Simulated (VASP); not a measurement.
# SrMg (Fm-3m) in VASP: further runs

The runs below take SrMg through single point, with PBEsol.

Everything below comes from runs of VASP 6.6.1. Logs are shortened: lines on timing, memory, paths and dates and some standing lists are left out, and cuts for length are marked.

## 1. The cell of the first run

Symmetry: Fm-3m, No. 225, cubic system. Conventional cell: a = 7.098 Å, b = 7.098 Å, c = 7.098 Å, α = 90.00°, β = 90.00°, γ = 90.00°. Around Sr (site symmetry m-3m) lie 6 Mg at 3.55 Å. Around Mg (site symmetry m-3m) lie 6 Sr at 3.55 Å.

The cell comes from a database or a generator and needn't be the stable form of this composition.

## 2. Single point, PBEsol (strained and moved within the space group)

Input file INCAR:

```
SYSTEM = SrMg
  PREC = Accurate
  ENCUT = 520
  EDIFF = 1E-6
  ISMEAR = 0
  SIGMA = 0.1
  LREAL = .False.
  LASPH = .True.
  NELM = 100
  ALGO = Normal
  ISIF = 2
  LWAVE = .False.
  LCHARG = .False.
  GGA = PS
  NBANDS = 13
```

Input file KPOINTS:

```
Automatic mesh
0
Gamma
  10 10 10
  0 0 0
```

Input file POSCAR:

```
SrMg
1.0
    0.0000000000      3.5491021134      3.5491021134
    3.5491021134      0.0000000000      3.5491021134
    3.5491021134      3.5491021134      0.0000000000
Sr Mg
1 1
Direct
    0.5000000000      0.5000000000      0.5000000000
    0.0000000000      0.0000000000      0.0000000000
```

Potentials or basis: VASP PAW PBE potentials, release 64 (Sr_sv, Mg).

Command:

```console
$ cat potpaw_PBE.64/Sr_sv/POTCAR potpaw_PBE.64/Mg/POTCAR > POTCAR
$ mpirun -np 1 vasp_std > vasp.out
```

OUTCAR:

```text
SYSTEM = SrMg
   PREC = Accurate
   ENCUT = 520
   EDIFF = 1E-6
   ISMEAR = 0
   LREAL = .False.
   LASPH = .True.
   NELM = 100
   ISIF = 2
   GGA = PS

 ion  position               nearest neighbor table
   1  0.500  0.500  0.500-   2 3.55   2 3.55   2 3.55   2 3.55   2 3.55   2 3.55
   2  0.000  0.000  0.000-   1 3.55   1 3.55   1 3.55   1 3.55   1 3.55   1 3.55

  LATTYP: Found a face centered cubic cell.
 ALAT       =     7.0982042268

  Lattice vectors:

 A1 = (   0.0000000000,   3.5491021134,   3.5491021134)
 A2 = (   3.5491021134,   0.0000000000,   3.5491021134)
 A3 = (   3.5491021134,   3.5491021134,   0.0000000000)

Analysis of symmetry for initial positions (statically):
=====================================================================
 Subroutine PRICEL returns:
 Original cell was already a primitive cell.

 Routine SETGRP: Setting up the symmetry group for a
 face centered cubic supercell.

 Subroutine GETGRP returns: Found 48 space group operations
 (whereof 48 operations were pure point group operations)
 out of a pool of 48 trial point group operations.

The static configuration has the point symmetry O_h .

Analysis of symmetry for dynamics (positions and initial velocities):
=====================================================================
 Subroutine PRICEL returns:
 Original cell was already a primitive cell.

 Routine SETGRP: Setting up the symmetry group for a
 face centered cubic supercell.

 Subroutine GETGRP returns: Found 48 space group operations
 (whereof 48 operations were pure point group operations)
 out of a pool of 48 trial point group operations.

The dynamic configuration has the point symmetry O_h .

 Subroutine INISYM returns: Found 48 space group operations
 (whereof 48 operations are pure point group operations),
 and found     1 'primitive' translations

----------------------------------------------------------------------------------------

                                     Primitive cell

  volume of cell :      89.4099

  direct lattice vectors                    reciprocal lattice vectors
     0.000000000  3.549102113  3.549102113    -0.140880703  0.140880703  0.140880703
     3.549102113  0.000000000  3.549102113     0.140880703 -0.140880703  0.140880703
     3.549102113  3.549102113  0.000000000     0.140880703  0.140880703 -0.140880703

  length of vectors
     5.019188343  5.019188343  5.019188343     0.244012535  0.244012535  0.244012535

  position of ions in fractional coordinates (direct lattice)
     0.500000000  0.500000000  0.500000000
     0.000000000  0.000000000  0.000000000

  ion indices of the primitive-cell ions
[... 83 lines left out ...]
   POTIM  = 0.5000    time-step for ionic-motion
   TEBEG  =    0.0;   TEEND  =   0.0 temperature during run
   PSTRESS=    0.0 pullay stress
   NELECT =      12.0000    total number of electrons
   NUPDOWN=      -1.0000    fix difference up-down
   EMIN   =  10.00;   EMAX   =-10.00  energy-range for DOS
   EFERMI =   0.00;   METHOD = LEGACY
   ISMEAR =     0;   SIGMA  =   0.10  broadening in eV -4-tet -1-fermi 0-gaus
   EFERMI_NEDOS =   21; number of points for ismear=-14 and -15
   IALGO  =     38    algorithm
   IMIX   =      4    mixing-type and parameters
     AMIX     =   0.40;   BMIX     =  1.00
     AMIX_MAG =   1.60;   BMIX_MAG =  1.00
  volume/ion in A,a.u.               =      44.70       301.68
  Fermi-wavevector in a.u.,A,eV,Ry     =   0.838185  1.583941  9.558838  0.702555
  Thomas-Fermi vector in A             =   1.952198
   LORBIT       =      0    0 simple, 1 ext, 2 COOP (PROOUT), +10 PAW based schemes
   GGA     = PS    functional components
   LHFCALC =     F    Hartree Fock is set to
   AEXX    =    0.0000 exact exchange contribution
   IVDW    =     0    specifies the selected vdW correction
   LEPSILON=     F    determine dielectric tensor
   LRPA    =     F    only Hartree local field effects (RPA)
 non-spin polarized calculation
 Gauss-broadening in eV      SIGMA  =   0.10
  energy-cutoff  :      520.00
  volume of cell :       89.41
 maximum number of plane-waves:      2450
 NGX is ok and might be reduce to    40
   NGX = 19   NGY = 19   NGZ = 19

 number of electron      12.0000000 magnetization

 Free energy of the ion-electron system (eV)
  ---------------------------------------------------
  ext. energy  EPLUGINS =         0.00000000
  ---------------------------------------------------
  free energy    TOTEN  =        -3.06490788 eV

  energy without entropy =       -3.05396339  energy(sigma->0) =       -3.05943563

 E-fermi :   1.0420     XC(G=0):  -7.3644

 val. band max:        1.0281529956   @ k =   0.4000   0.3000   0.1000
 cond. band min:       1.0516024663   @ k =  -0.3000   0.3000   0.1000
 fundamental gap:      0.0234494707
 Fermi energy:         1.0420085683

 k-point     1 :       0.0000    0.0000    0.0000
  band No.  band energies     occupation
      1     -35.3340      2.00000
      2     -17.3156      2.00000
      3     -17.3156      2.00000
      4     -17.3156      2.00000
      5      -3.2932      2.00000
      6       2.9645      0.00000
      7       2.9645      0.00000
      8       2.9645      0.00000
      9       3.6081      0.00000
     10       3.6081      0.00000
     11       4.6712      0.00000
     12       4.6712      0.00000
     13       4.6712      0.00000
[... 354 lines left out ...]
  band No.  band energies     occupation
      1     -35.3326      2.00000
      2     -17.3443      2.00000
      3     -17.3278      2.00000
      4     -17.3267      2.00000
      5      -1.8234      2.00000
      6       0.7949      1.99953
      7       1.6018      0.00000
      8       2.5956      0.00000
      9       2.7975      0.00000
     10       4.3174      0.00000
     11       4.4875      0.00000
     12       5.4184      0.00000
     13       5.5667      0.00000

 [... further k-points ...]
[... 5 lines left out ...]
  --------------------------------------------------------------------------------------
  -------------------------------------------------------------------------------------
  Total       -0.5986947     -0.5986947     -0.5986947     -0.0000000     -0.0000000      0.0000000
  in kB      -10.7282900    -10.7282900    -10.7282900     -0.0000000     -0.0000000      0.0000000
  external PRESSURE =     -10.7282900 kB  Pullay stress =       0.0000000 kB

 VOLUME and BASIS-vectors are now :
 -----------------------------------------------------------------------------
  energy-cutoff  :      520.00
  volume of cell :       89.41
      direct lattice vectors                 reciprocal lattice vectors
     0.000000000  3.549102113  3.549102113    -0.140880703  0.140880703  0.140880703
     3.549102113  0.000000000  3.549102113     0.140880703 -0.140880703  0.140880703
     3.549102113  3.549102113  0.000000000     0.140880703  0.140880703 -0.140880703

 POSITION                                       TOTAL-FORCE (eV/Angst)
 -----------------------------------------------------------------------------------
      3.54910      3.54910      3.54910        -0.000000      0.000000      0.000000
      0.00000      0.00000      0.00000         0.000000     -0.000000     -0.000000
 -----------------------------------------------------------------------------------
    total drift:                               -0.000000     -0.000000      0.000000

  FREE ENERGIE OF THE ION-ELECTRON SYSTEM (eV)
  ---------------------------------------------------
  free  energy   TOTEN  =        -3.0649078790 eV

  energy  without entropy=       -3.0539633855  energy(sigma->0) =       -3.05943563
```

Wall time 46 s (1 thread of AMD EPYC 9R45 (Zen 5), shared host); peak memory 0.23 GiB.

What came out:

```
Free energy            : -3.0649 eV
Pressure               : -1.1 GPa
Band gap on the k mesh : none (metal or under the smearing width)
```

Levels at points of the mesh, in eV from the Fermi level:
```tsv
k point	band 4	band 5	band 6	band 7	band 8	band 9
(0.00, 0.00, 0.00)	-18.36	-4.34	1.92	1.92	1.92	2.57
(0.50, 0.00, 0.00)	-18.36	-2.26	-1.74	0.96	0.96	3.62
(0.50, 0.50, 0.00)	-18.37	-2.34	-0.63	0.56	1.71	1.71
```

Caveat: the PAW data sets were made with another functional, which shifts forces and pressure a little.

## 3. Single point, PBEsol (one atom moved)

Input file INCAR:

```
ALGO     = Normal         # electronic algorithm
EDIFF    = 1E-6           # SCF threshold, eV
ENCUT    = 520            # plane-wave cutoff, eV
GGA      = PS             # functional
ISIF     = 2              # what is computed and relaxed
ISMEAR   = 0              # smearing method
LASPH    = True           # aspherical terms in the spheres
LCHARG   = False          # write CHGCAR
LREAL    = False          # projectors in reciprocal space
LWAVE    = False          # write WAVECAR
NBANDS   = 13             # bands
NELM     = 100            # most SCF steps
PREC     = Accurate       # precision mode
SIGMA    = 0.1            # smearing width, eV
```

Input file KPOINTS:

```
k-points
0
Gamma
  10 10 10
```

Input file POSCAR:

```
SrMg
1.0
    0.0000000000      3.4995140000      3.4995140000
    3.4995140000      0.0000000000      3.4995140000
    3.4995140000      3.4995140000      0.0000000000
Sr Mg
1 1
Direct
    0.5000000000      0.5000000000      0.5000000000
   -0.0320344482      0.0472965675      0.0117887798
```

Potentials or basis: VASP PAW PBE potentials, release 64 (Sr_sv, Mg).

Command:

```console
$ cat potpaw_PBE.64/Sr_sv/POTCAR potpaw_PBE.64/Mg/POTCAR > POTCAR
$ mpirun -np 1 vasp_std > vasp.out
```

Wall time 7.8 min (1 thread of AMD EPYC 9R45 (Zen 5), shared host); peak memory 0.72 GiB.

Results (log left out):

```
Free energy            : -3.0365 eV
Pressure               : -0.4 GPa
Largest force          : 0.422 eV/Å
Band gap on the k mesh : none (metal or under the smearing width)
```

Forces in eV/Å, atoms in the order of the input:
```
Sr   0.393 -0.125  0.093
Mg  -0.393  0.125 -0.093
```

Stress tensor (GPa, compression positive):
```
 0.05  0.11 -0.08
 0.11 -0.55  0.03
-0.08  0.03 -0.59
```

Levels at points of the mesh, in eV from the Fermi level:
```
           k point  band 4  band 5  band 6  band 7  band 8  band 9
(0.00, 0.00, 0.00)  -18.26   -4.42    1.89    1.89    1.95    2.52
(0.50, 0.00, 0.00)  -18.27   -2.26   -1.76    0.98    0.99    3.71
(0.00, 0.50, 0.00)  -18.27   -2.28   -1.74    0.97    0.97    3.74
(0.00, 0.00, 0.50)  -18.27   -2.25   -1.77    0.99    1.00    3.69
(0.50, 0.50, 0.50)  -18.27   -2.26   -1.76    0.98    0.99    3.71
(0.50, 0.50, 0.00)  -18.28   -2.36   -0.62    0.47    1.78    1.86
(0.00, 0.50, 0.50)  -18.28   -2.35   -0.62    0.51    1.79    1.81
(0.50, 0.00, 0.50)  -18.28   -2.36   -0.62    0.47    1.78    1.85
```

Caveat: the PAW data sets were made with another functional, which shifts forces and pressure a little.

## 4. Single point, PBEsol (strained and moved within the space group)

Input file INCAR:

```
SYSTEM = SrMg
  ALGO = Normal
  EDIFF = 1E-6
  ENCUT = 520
  GGA = PS
  ISIF = 2
  ISMEAR = 0
  LASPH = .TRUE.
  LCHARG = .TRUE.
  LELF = .TRUE.
  LREAL = .FALSE.
  LVHAR = .TRUE.
  LWAVE = .FALSE.
  NBANDS = 13
  NELM = 100
  PREC = Accurate
  SIGMA = 0.1
```

Input file KPOINTS:

```
k-points
0
G
  10 10 10
  0 0 0
```

Input file POSCAR:

```
SrMg
1.0
    0.0000000000      3.6723549965      3.6723549965
    3.6723549965      0.0000000000      3.6723549965
    3.6723549965      3.6723549965      0.0000000000
Sr Mg
1 1
Direct
    0.5000000000      0.5000000000      0.5000000000
    0.0000000000      0.0000000000      0.0000000000
```

Potentials or basis: VASP PAW PBE potentials, release 64 (Sr_sv, Mg).

Command:

```console
$ cat potpaw_PBE.64/Sr_sv/POTCAR potpaw_PBE.64/Mg/POTCAR > POTCAR
$ mpirun -np 1 vasp_std > vasp.out
```

OUTCAR:

```text
SYSTEM = SrMg
   EDIFF = 1E-6
   ENCUT = 520
   GGA = PS
   ISIF = 2
   ISMEAR = 0
   LASPH = .TRUE.
   LREAL = .FALSE.
   NELM = 100
   PREC = Accurate

 ion  position               nearest neighbor table
   1  0.500  0.500  0.500-   2 3.67   2 3.67   2 3.67   2 3.67   2 3.67   2 3.67
   2  0.000  0.000  0.000-   1 3.67   1 3.67   1 3.67   1 3.67   1 3.67   1 3.67

  LATTYP: Found a face centered cubic cell.
 ALAT       =     7.3447099930

  Lattice vectors:

 A1 = (   0.0000000000,   3.6723549965,   3.6723549965)
 A2 = (   3.6723549965,   0.0000000000,   3.6723549965)
[... 562 lines left out ...]
      9       2.3490      0.00000
     10       3.7714      0.00000
     11       3.7869      0.00000
     12       4.7464      0.00000
     13       4.8607      0.00000

 [... further k-points ...]
[... 5 lines left out ...]
  --------------------------------------------------------------------------------------
  -------------------------------------------------------------------------------------
  Total       -1.2718184     -1.2718184     -1.2718184      0.0000000     -0.0000000      0.0000000
  in kB      -20.5717726    -20.5717726    -20.5717726      0.0000000     -0.0000000      0.0000000
  external PRESSURE =     -20.5717726 kB  Pullay stress =       0.0000000 kB

 VOLUME and BASIS-vectors are now :
 -----------------------------------------------------------------------------
  energy-cutoff  :      520.00
  volume of cell :       99.05
      direct lattice vectors                 reciprocal lattice vectors
     0.000000000  3.672354997  3.672354997    -0.136152415  0.136152415  0.136152415
     3.672354997  0.000000000  3.672354997     0.136152415 -0.136152415  0.136152415
     3.672354997  3.672354997  0.000000000     0.136152415  0.136152415 -0.136152415

 POSITION                                       TOTAL-FORCE (eV/Angst)
 -----------------------------------------------------------------------------------
      3.67235      3.67235      3.67235         0.000000     -0.000000     -0.000000
      0.00000      0.00000      0.00000        -0.000000      0.000000      0.000000
 -----------------------------------------------------------------------------------
    total drift:                               -0.000000     -0.000000      0.000000

  FREE ENERGIE OF THE ION-ELECTRON SYSTEM (eV)
  ---------------------------------------------------
  free  energy   TOTEN  =        -2.9681065071 eV

  energy  without entropy=       -2.9572402869  energy(sigma->0) =       -2.96267340
```

OSZICAR:

```text
N       E                     dE             d eps       ncg     rms          rms(c)
DAV:   1     0.511122311011E+02    0.51112E+02   -0.50657E+03  1222   0.709E+02
DAV:   2     0.104787598291E+01   -0.50064E+02   -0.49016E+02  1495   0.156E+02
DAV:   3    -0.287572804487E+01   -0.39236E+01   -0.38962E+01  2303   0.333E+01
DAV:   4    -0.297114538162E+01   -0.95417E-01   -0.95285E-01  1512   0.451E+00
DAV:   5    -0.297283059119E+01   -0.16852E-02   -0.16851E-02  1890   0.549E-01    0.126E+01
DAV:   6    -0.296948388660E+01    0.33467E-02   -0.15682E-02  1432   0.108E+00    0.683E+00
DAV:   7    -0.296831097577E+01    0.11729E-02   -0.24256E-02  1387   0.135E+00    0.383E-01
DAV:   8    -0.296806084667E+01    0.25013E-03   -0.29022E-03  1929   0.316E-01    0.122E-01
DAV:   9    -0.296809215947E+01   -0.31313E-04   -0.72421E-05  1592   0.651E-02    0.360E-02
DAV:  10    -0.296810723292E+01   -0.15073E-04   -0.16862E-05  1858   0.290E-02    0.331E-02
DAV:  11    -0.296810650715E+01    0.72578E-06   -0.10211E-06  1484   0.652E-03
   1 F= -.29681065E+01 E0= -.29626734E+01  d E =-.108662E-01
```

stdout:

```text
POSCAR found type information on POSCAR SrMg
 POSCAR found :  2 types and       2 ions
 scaLAPACK will be used
 -----------------------------------------------------------------------------
|                                                                             |
|                                                                             |
|     You enforced a specific xc type in the INCAR file but a different       |
|     I HOPE YOU KNOW WHAT YOU ARE DOING!                                     |
|                                                                             |
 -----------------------------------------------------------------------------

 LDA part: xc-table for (Slater+PW92), standard interpolation
 POSCAR, INCAR and KPOINTS ok, starting setup
 FFT: planning ... GRIDC
 FFT: planning ... GRID_SOFT
 FFT: planning ... GRID
 WAVECAR not read
 entering main loop
```

Run time: 52 s. Hardware: 1 thread of AMD EPYC 9R45 (Zen 5), shared host; peak memory 0.23 GiB.

Results:

```
Free energy            : -2.9681 eV
Pressure               : -2.1 GPa
Band gap on the k mesh : none (metal or under the smearing width)
```

Caveat: the PAW data sets were made with another functional, which shifts forces and pressure a little.

## 5. Single point, PBEsol (strained and moved within the space group)

Input file INCAR:

```
PREC     = Accurate       # precision mode
ENCUT    = 520            # plane-wave cutoff, eV
EDIFF    = 1E-6           # SCF threshold, eV
ISMEAR   = 0              # smearing method
SIGMA    = 0.1            # smearing width, eV
LREAL    = False          # projectors in reciprocal space
LASPH    = True           # aspherical terms in the spheres
NELM     = 100            # most SCF steps
ALGO     = Normal         # electronic algorithm
ISIF     = 2              # what is computed and relaxed
LWAVE    = False          # write WAVECAR
LCHARG   = True           # write CHGCAR
GGA      = PS             # functional
LELF     = True           # ELF
LVHAR    = True         
NBANDS   = 13             # bands
```

Input file KPOINTS:

```
Automatic mesh
0
Gamma
  10 10 10
```

Input file POSCAR:

```
SrMg
1.0
    0.0000000000      3.6659508858      3.6659508858
    3.6659508858      0.0000000000      3.6659508858
    3.6659508858      3.6659508858      0.0000000000
Sr Mg
1 1
Direct
    0.5000000000      0.5000000000      0.5000000000
    0.0000000000      0.0000000000      0.0000000000
```

Command:

```console
$ cat potpaw_PBE.64/Sr_sv/POTCAR potpaw_PBE.64/Mg/POTCAR > POTCAR
$ mpirun -np 1 vasp_std > vasp.out
```

It took 50 s on 1 thread of AMD EPYC 9R45 (Zen 5), shared host; peak memory 0.24 GiB.

The run converged. Its results:

* Free energy: -2.9747 eV
* Pressure: -2.0 GPa
* Band gap on the k mesh: none (metal or under the smearing width)

Levels at points of the mesh, in eV from the Fermi level:
| k point | band 2 | band 3 | band 4 | band 5 | band 6 | band 7 | band 8 | band 9 | band 10 | band 11 |
| --- | --- | --- | --- | --- | --- | --- | --- | --- | --- | --- |
| (0.00, 0.00, 0.00) | -18.59 | -18.59 | -18.59 | -4.14 | 1.87 | 1.87 | 1.87 | 2.44 | 2.44 | 3.32 |
| (0.50, 0.00, 0.00) | -18.61 | -18.59 | -18.59 | -2.26 | -1.65 | 0.94 | 0.94 | 3.31 | 3.46 | 3.46 |
| (0.50, 0.50, 0.00) | -18.61 | -18.60 | -18.60 | -2.29 | -0.62 | 0.63 | 1.53 | 1.53 | 2.08 | 3.09 |

Caveat: the PAW data sets were made with another functional, which shifts forces and pressure a little.
